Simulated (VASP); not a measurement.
# GdSi2Rh2 with LDA + U: from relaxation to properties

What structure and properties does LDA + U give GdSi2Rh2, and how near are they to the measured ones? The steps: first try, relaxing cell and atoms (LDA + U), second relaxation, single point with fields (LDA + U), band structure (LDA + U), density of states (LDA + U), vibrations at Γ (LDA + U), field gradients at the nuclei (LDA + U) and independent-particle dielectric function (LDA + U). The start is a computed cell from the Materials Project.

Program: VASP 6.6.1. Level of theory: LDA, DFT+U (Gd f 7 eV, Rh d 4 eV), spin-polarised from a ferromagnetic start; plane waves and PAW (Gd, Si, Rh_pv). Results are calculated unless marked as measured.

**What experiment says.**

“Single crystal growth and characterization of GdRh2Si2” (2016, arxiv:1612.00781) reports for GdRh2Si2, ThCr2Si2-type tetragonal, by powder X-ray diffraction (crushed indium-flux-grown single crystals): lattice constant a 4.042 ± 0.002 Å [measurement temperature not stated; crushed flux-grown crystals]; lattice constant c 9.986 ± 0.004 Å [measurement temperature not stated; crushed flux-grown crystals].

## 1. The starting structure

Before any relaxation, the start is as follows. Symmetry: I4/mmm, No. 139, tetragonal system. Conventional cell: a = 4.054 Å, b = 4.054 Å, c = 10.013 Å, α = 90.00°, β = 90.00°, γ = 90.00°. Gd has 10 Si at 3.12 to 3.77 Å and 8 Rh at 3.22 Å nearest. Nearest to Si lie 4 Rh at 2.39 Å and 1 Si at 2.47 Å and 5 Gd at 3.12 to 3.77 Å. Rh has 4 Si at 2.39 Å and 4 Rh at 2.87 Å and 4 Gd at 3.22 Å nearest. Farther neighbours are not listed.

## 2. First try

This run is made with a changed input; what comes of it follows.

Contents of INCAR:

```
SYSTEM = GdSi2Rh2
PREC = Accurate
ENCUT = 450
EDIFF = 1E-06
NELM = 78
ISMEAR = 1
SIGMA = 0.2
LREAL = .FALSE.
ALGO = Normal
GGA = CA
NBANDS = 37
ISPIN = 2
MAGMOM = 7 0 0 0.6 0.6
LDAU = .TRUE.
LDAUTYPE = 2
LDAUL = 3 -1 2
LDAUU = 7 0 4
LDAUJ = 0 0 0
LDAUPRINT = 1
LASPH = .TRUE.
LMAXMIX = 6
AMIX = 0.2
BMIX = 1E-04
AMIX_MAG = 0.8
BMIX_MAG = 1E-04
LORBIT = 11
LWAVE = .FALSE.
LCHARG = .FALSE.
KPAR = 4
IBRION = 3
NSW = 30
ISIF = 3
EDIFFG = -0.01
POTIM = 3
```

Contents of POSCAR:

```
GdSi2Rh2
1.0
   -2.0271211900      2.0271211900      5.0063684800
    2.0271211900     -2.0271211900      5.0063684800
    2.0271211900      2.0271211900     -5.0063684800
Gd Si Rh
1 2 2
Direct
    0.0000000000      0.0000000000      0.0000000000
    0.6231337200      0.6231337200      0.0000000000
    0.3768662800      0.3768662800      0.0000000000
    0.7500000000      0.2500000000      0.5000000000
    0.2500000000      0.7500000000      0.5000000000
```

Contents of KPOINTS:

```
Automatic mesh
0
Gamma
7 7 7
0 0 0
```

The projector-augmented-wave data sets are Gd, Si and Rh_pv (PBE family, release 64).

Started as:

```
> mpirun -np 4 vasp_std
```

Log:

```text
[banner, memory and clock lines left out]
running    4 mpi-ranks, on    1 nodes
[...]
|                                                                             |
|               ----> ADVICE to this user running VASP <----                  |
|                                                                             |
|     You enforced a specific xc type in the INCAR file but a different       |
|     [... a line on the potential file left out ...]
|     I HOPE YOU KNOW WHAT YOU ARE DOING!                                     |
|                                                                             |

 LDA part: xc-table for (Slater(with rela. corr.)+CA(PZ))
 , standard interpolation
 POSCAR, INCAR and KPOINTS ok, starting setup
[...]
entering main loop
       N       E                     dE             d eps       ncg     rms          rms(c)
DAV:   1     0.451723078729E+03    0.45172E+03   -0.25029E+04  9515   0.595E+03
DAV:   2     0.152657402201E+02   -0.43646E+03   -0.40514E+03  9190   0.859E+02
DAV:   3    -0.303452176981E+02   -0.45611E+02   -0.43505E+02  9239   0.161E+02
DAV:   4    -0.338484775660E+02   -0.35033E+01   -0.34796E+01 11458   0.330E+01
[...]
DAV:  18    -0.387352037308E+02   -0.61215E-05   -0.40405E-06  6168   0.154E-02    0.117E-02
DAV:  19    -0.387352056403E+02   -0.19095E-05   -0.16133E-06  5259   0.101E-02    0.722E-03
DAV:  20    -0.387352061966E+02   -0.55635E-06   -0.55602E-07  3982   0.119E-02
   1 F= -.38735206E+02 E0= -.38733808E+02  d E =-.387352E+02  mag=     7.2519
 -1.788138161534222E-017
quench:  g(F)=  0.152E+00 g(S)=  0.358E+01 dE (1.order)=-0.746E+01
[...]
N       E                     dE             d eps       ncg     rms          rms(c)
|                                                                             |
|     EEEEEEE  RRRRRR   RRRRRR   OOOOOOO  RRRRRR      ###     ###     ###     |
|     E        R     R  R     R  O     O  R     R     ###     ###     ###     |
|     E        R     R  R     R  O     O  R     R     ###     ###     ###     |
|     EEEEE    RRRRRR   RRRRRR   O     O  RRRRRR       #       #       #      |
|     E        R   R    R   R    O     O  R   R                               |
|     E        R    R   R    R   O     O  R    R      ###     ###     ###     |
|     EEEEEEE  R     R  R     R  OOOOOOO  R     R     ###     ###     ###     |
|                                                                             |
|     ERROR FEXCF: supplied exchange-correlation table                        |
|      is too small, maximal index : 4518                                     |
|                                                                             |
|       ---->  I REFUSE TO CONTINUE WITH THIS SICK JOB ... BYE!!! <----       |
|                                                                             |

1
1
1
1
```

The job ended after 1.9 min (4 MPI ranks of Intel Xeon Platinum 8259CL at 2.50GHz (Skylake/Cascade Lake), shared host).

The logs omit lines about the potential files and the build; timing stands in the text.

The run ended with an error.

VASP's message: “ERROR FEXCF: supplied exchange-correlation table is too small, maximal index : 4518”. No number of this run is used.

The fault in the input: ionic step far too long (POTIM = 3.0 and IBRION = 3). Lower POTIM, or use IBRION = 2.

## 3. Relaxing cell and atoms (LDA + U)

The start need not lie at this functional's minimum. ISIF = 3 frees volume, shape and positions, and EDIFFG sets the threshold on forces and stress at which the search stops.

Changes to INCAR since step 2:

```diff
@@ -4,3 +4,3 @@
 EDIFF = 1E-06
-NELM = 78
+NELM = 150
 ISMEAR = 1
@@ -29,6 +29,5 @@
 KPAR = 4
-IBRION = 3
-NSW = 30
+IBRION = 2
+NSW = 60
 ISIF = 3
 EDIFFG = -0.01
-POTIM = 3
```

POSCAR is that of step 2.

KPOINTS is that of step 2.

Started as:

```
> mpirun -np 4 vasp_std
```

Log:

```text
[banner, memory and clock lines left out]
running    4 mpi-ranks, on    1 nodes
 distrk:  each k-point on    1 cores,    4 groups
 distr:  one band on    1 cores,    1 groups

 POSCAR found type information on POSCAR GdSiRh
 POSCAR found :  3 types and       5 ions
 [... a notice as in an earlier step ...]

 LDA part: xc-table for (Slater(with rela. corr.)+CA(PZ))
 , standard interpolation
 POSCAR, INCAR and KPOINTS ok, starting setup
 FFT: planning ... GRIDC
 FFT: planning ... GRID_SOFT
 FFT: planning ... GRID
 WAVECAR not read
 entering main loop
       N       E                     dE             d eps       ncg     rms          rms(c)
[... 20 cycles as in an earlier step ...]
   1 F= -.38735206E+02 E0= -.38733808E+02  d E =-.387352E+02  mag=     7.2519
 curvature:   0.00 expect dE= 0.000E+00 dE for cont linesearch  0.000E+00
 trial: gam= 0.00000 g(F)=  0.254E-01 g(S)=  0.596E+00 ort = 0.000E+00 (trialstep = 0.100E+01)
 search vector abs. value=  0.622E+00
 bond charge predicted
       N       E                     dE             d eps       ncg     rms          rms(c)
DAV:   1    -0.602752185194E+02   -0.21540E+02   -0.30176E+02  8757   0.210E+02    0.301E+02
DAV:   2    -0.415355128573E+02    0.18740E+02   -0.51163E+01  9120   0.128E+02    0.138E+02
DAV:   3    -0.417277397867E+02   -0.19223E+00   -0.23016E+01 10246   0.716E+01BRMIX: very serious problems
 the old and the new charge density differ
 old charge density:    56.00000 new   56.00113
BRMIX: very serious problems
 the old and the new charge density differ
 old charge density:    56.00000 new   56.00113
BRMIX: very serious problems
 the old and the new charge density differ
 old charge density:    56.00000 new   56.00113
BRMIX: very serious problems
 the old and the new charge density differ
 old charge density:    56.00000 new   56.00113
    0.181E+02
DAV:   4    -0.404948511492E+02    0.12329E+01   -0.22633E+01 10587   0.212E+01BRMIX: very serious problems
 the old and the new charge density differ
 old charge density:    56.00113 new   56.00000
BRMIX: very serious problems
 the old and the new charge density differ
 old charge density:    56.00113 new   56.00000
BRMIX: very serious problems
 the old and the new charge density differ
 old charge density:    56.00113 new   56.00000
BRMIX: very serious problems
 the old and the new charge density differ
 old charge density:    56.00113 new   56.00000
    0.159E+02
DAV:   5    -0.399115736501E+02    0.58328E+00   -0.87422E-01 10108   0.326E+01    0.137E+02
DAV:   6    -0.391168611558E+02    0.79471E+00   -0.98044E-01 10202   0.293E+01    0.826E+01
DAV:   7    -0.386476162727E+02    0.46924E+00   -0.92340E-01 11142   0.214E+01    0.929E+01
DAV:   8    -0.385432141084E+02    0.10440E+00   -0.28921E-01 11424   0.821E+00    0.138E+02
DAV:   9    -0.385563526916E+02   -0.13139E-01   -0.48764E-02  8746   0.983E-01    0.101E+02
DAV:  10    -0.385540152083E+02    0.23375E-02   -0.41879E-03 10401   0.414E-01    0.926E+01
DAV:  11    -0.384919367059E+02    0.62079E-01   -0.71926E-02 10486   0.371E+00    0.363E+01
DAV:  12    -0.384777670691E+02    0.14170E-01   -0.76060E-02 10905   0.140E+00    0.605E+01
DAV:  13    -0.384825902581E+02   -0.48232E-02   -0.12090E-02 10152   0.703E-01    0.536E+01
DAV:  14    -0.384850623413E+02   -0.24721E-02   -0.50758E-03 11154   0.530E-01    0.207E+01
DAV:  15    -0.384859462641E+02   -0.88392E-03   -0.97188E-04 10144   0.311E-01    0.505E+00
DAV:  16    -0.384862354671E+02   -0.28920E-03   -0.28852E-04 10654   0.950E-02    0.417E-01
DAV:  17    -0.384862377244E+02   -0.22574E-05   -0.30150E-05  9387   0.654E-02    0.550E-01
DAV:  18    -0.384862439511E+02   -0.62267E-05   -0.32221E-05  9013   0.117E-01    0.603E-01
DAV:  19    -0.384862436179E+02    0.33319E-06   -0.67187E-06  8372   0.518E-02
   2 F= -.38486244E+02 E0= -.38485049E+02  d E =0.248963E+00  mag=     7.2399
[... from here on, the cycles between the ionic steps are left out ...]
   3 F= -.38857907E+02 E0= -.38856489E+02  d E =-.122701E+00  mag=     7.2456
   4 F= -.38857999E+02 E0= -.38856585E+02  d E =-.122793E+00  mag=     7.2454
   5 F= -.38857962E+02 E0= -.38856548E+02  d E =-.122756E+00  mag=     7.2453
   6 F= -.38857974E+02 E0= -.38856557E+02  d E =-.115556E-04  mag=     7.2441
   7 F= -.38858021E+02 E0= -.38856606E+02  d E =-.587548E-04  mag=     7.2446
   8 F= -.38858021E+02 E0= -.38856606E+02  d E =-.587523E-04  mag=     7.2447
   9 F= -.38858004E+02 E0= -.38856589E+02  d E =-.416513E-04  mag=     7.2450
  10 F= -.38858018E+02 E0= -.38856603E+02  d E =-.564702E-04  mag=     7.2448
  11 F= -.38858020E+02 E0= -.38856605E+02  d E =-.582948E-04  mag=     7.2447
 curvature:  -0.02 expect dE=-0.116E-05 dE for cont linesearch -0.100E-05
 ZBRENT: interpolating
 opt :   0.4159  next Energy=   -38.858021 (dE=-0.589E-04)
 bond charge predicted
       N       E                     dE             d eps       ncg     rms          rms(c)
DAV:   1    -0.388580213576E+02   -0.32895E-06   -0.66233E-06  6433   0.388E-02    0.175E-02
DAV:   2    -0.388580206461E+02    0.71147E-06   -0.15421E-06  3848   0.161E-02
  12 F= -.38858021E+02 E0= -.38856605E+02  d E =-.586432E-04  mag=     7.2447
 curvature:  -0.00 expect dE=-0.999E-07 dE for cont linesearch -0.738E-07
 trial: gam=-0.18306 g(F)=  0.844E-05 g(S)=  0.277E-04 ort = 0.795E-04 (trialstep = 0.786E+00)
 search vector abs. value=  0.150E-04
 reached required accuracy - stopping structural energy minimisation
```

Run time: 11 min. Hardware: 4 MPI ranks; peak memory 1.4 GiB; 45 min of CPU time.

(Part 1 of 9 ends here.)

[Lines on the potential files, build, host, timing and source positions are cut from VASP's logs without a mark.]

[Logs are printed without paths, hosts, clocks, repeated set-up lines and the standing remarks that a program may print on its own settings, such as how far it seeks lower states.]

[Hosts, paths, dates, database ids (printed as entryN), source tags and the programs' standing remarks are cut or masked in the printed files.]

[A measured line is paired with the nearest computed mode of its activity, which favours agreement.]

[In band tables of VASP the shares of atoms and orbitals are scaled to a sum of 1 inside the atoms' spheres.]
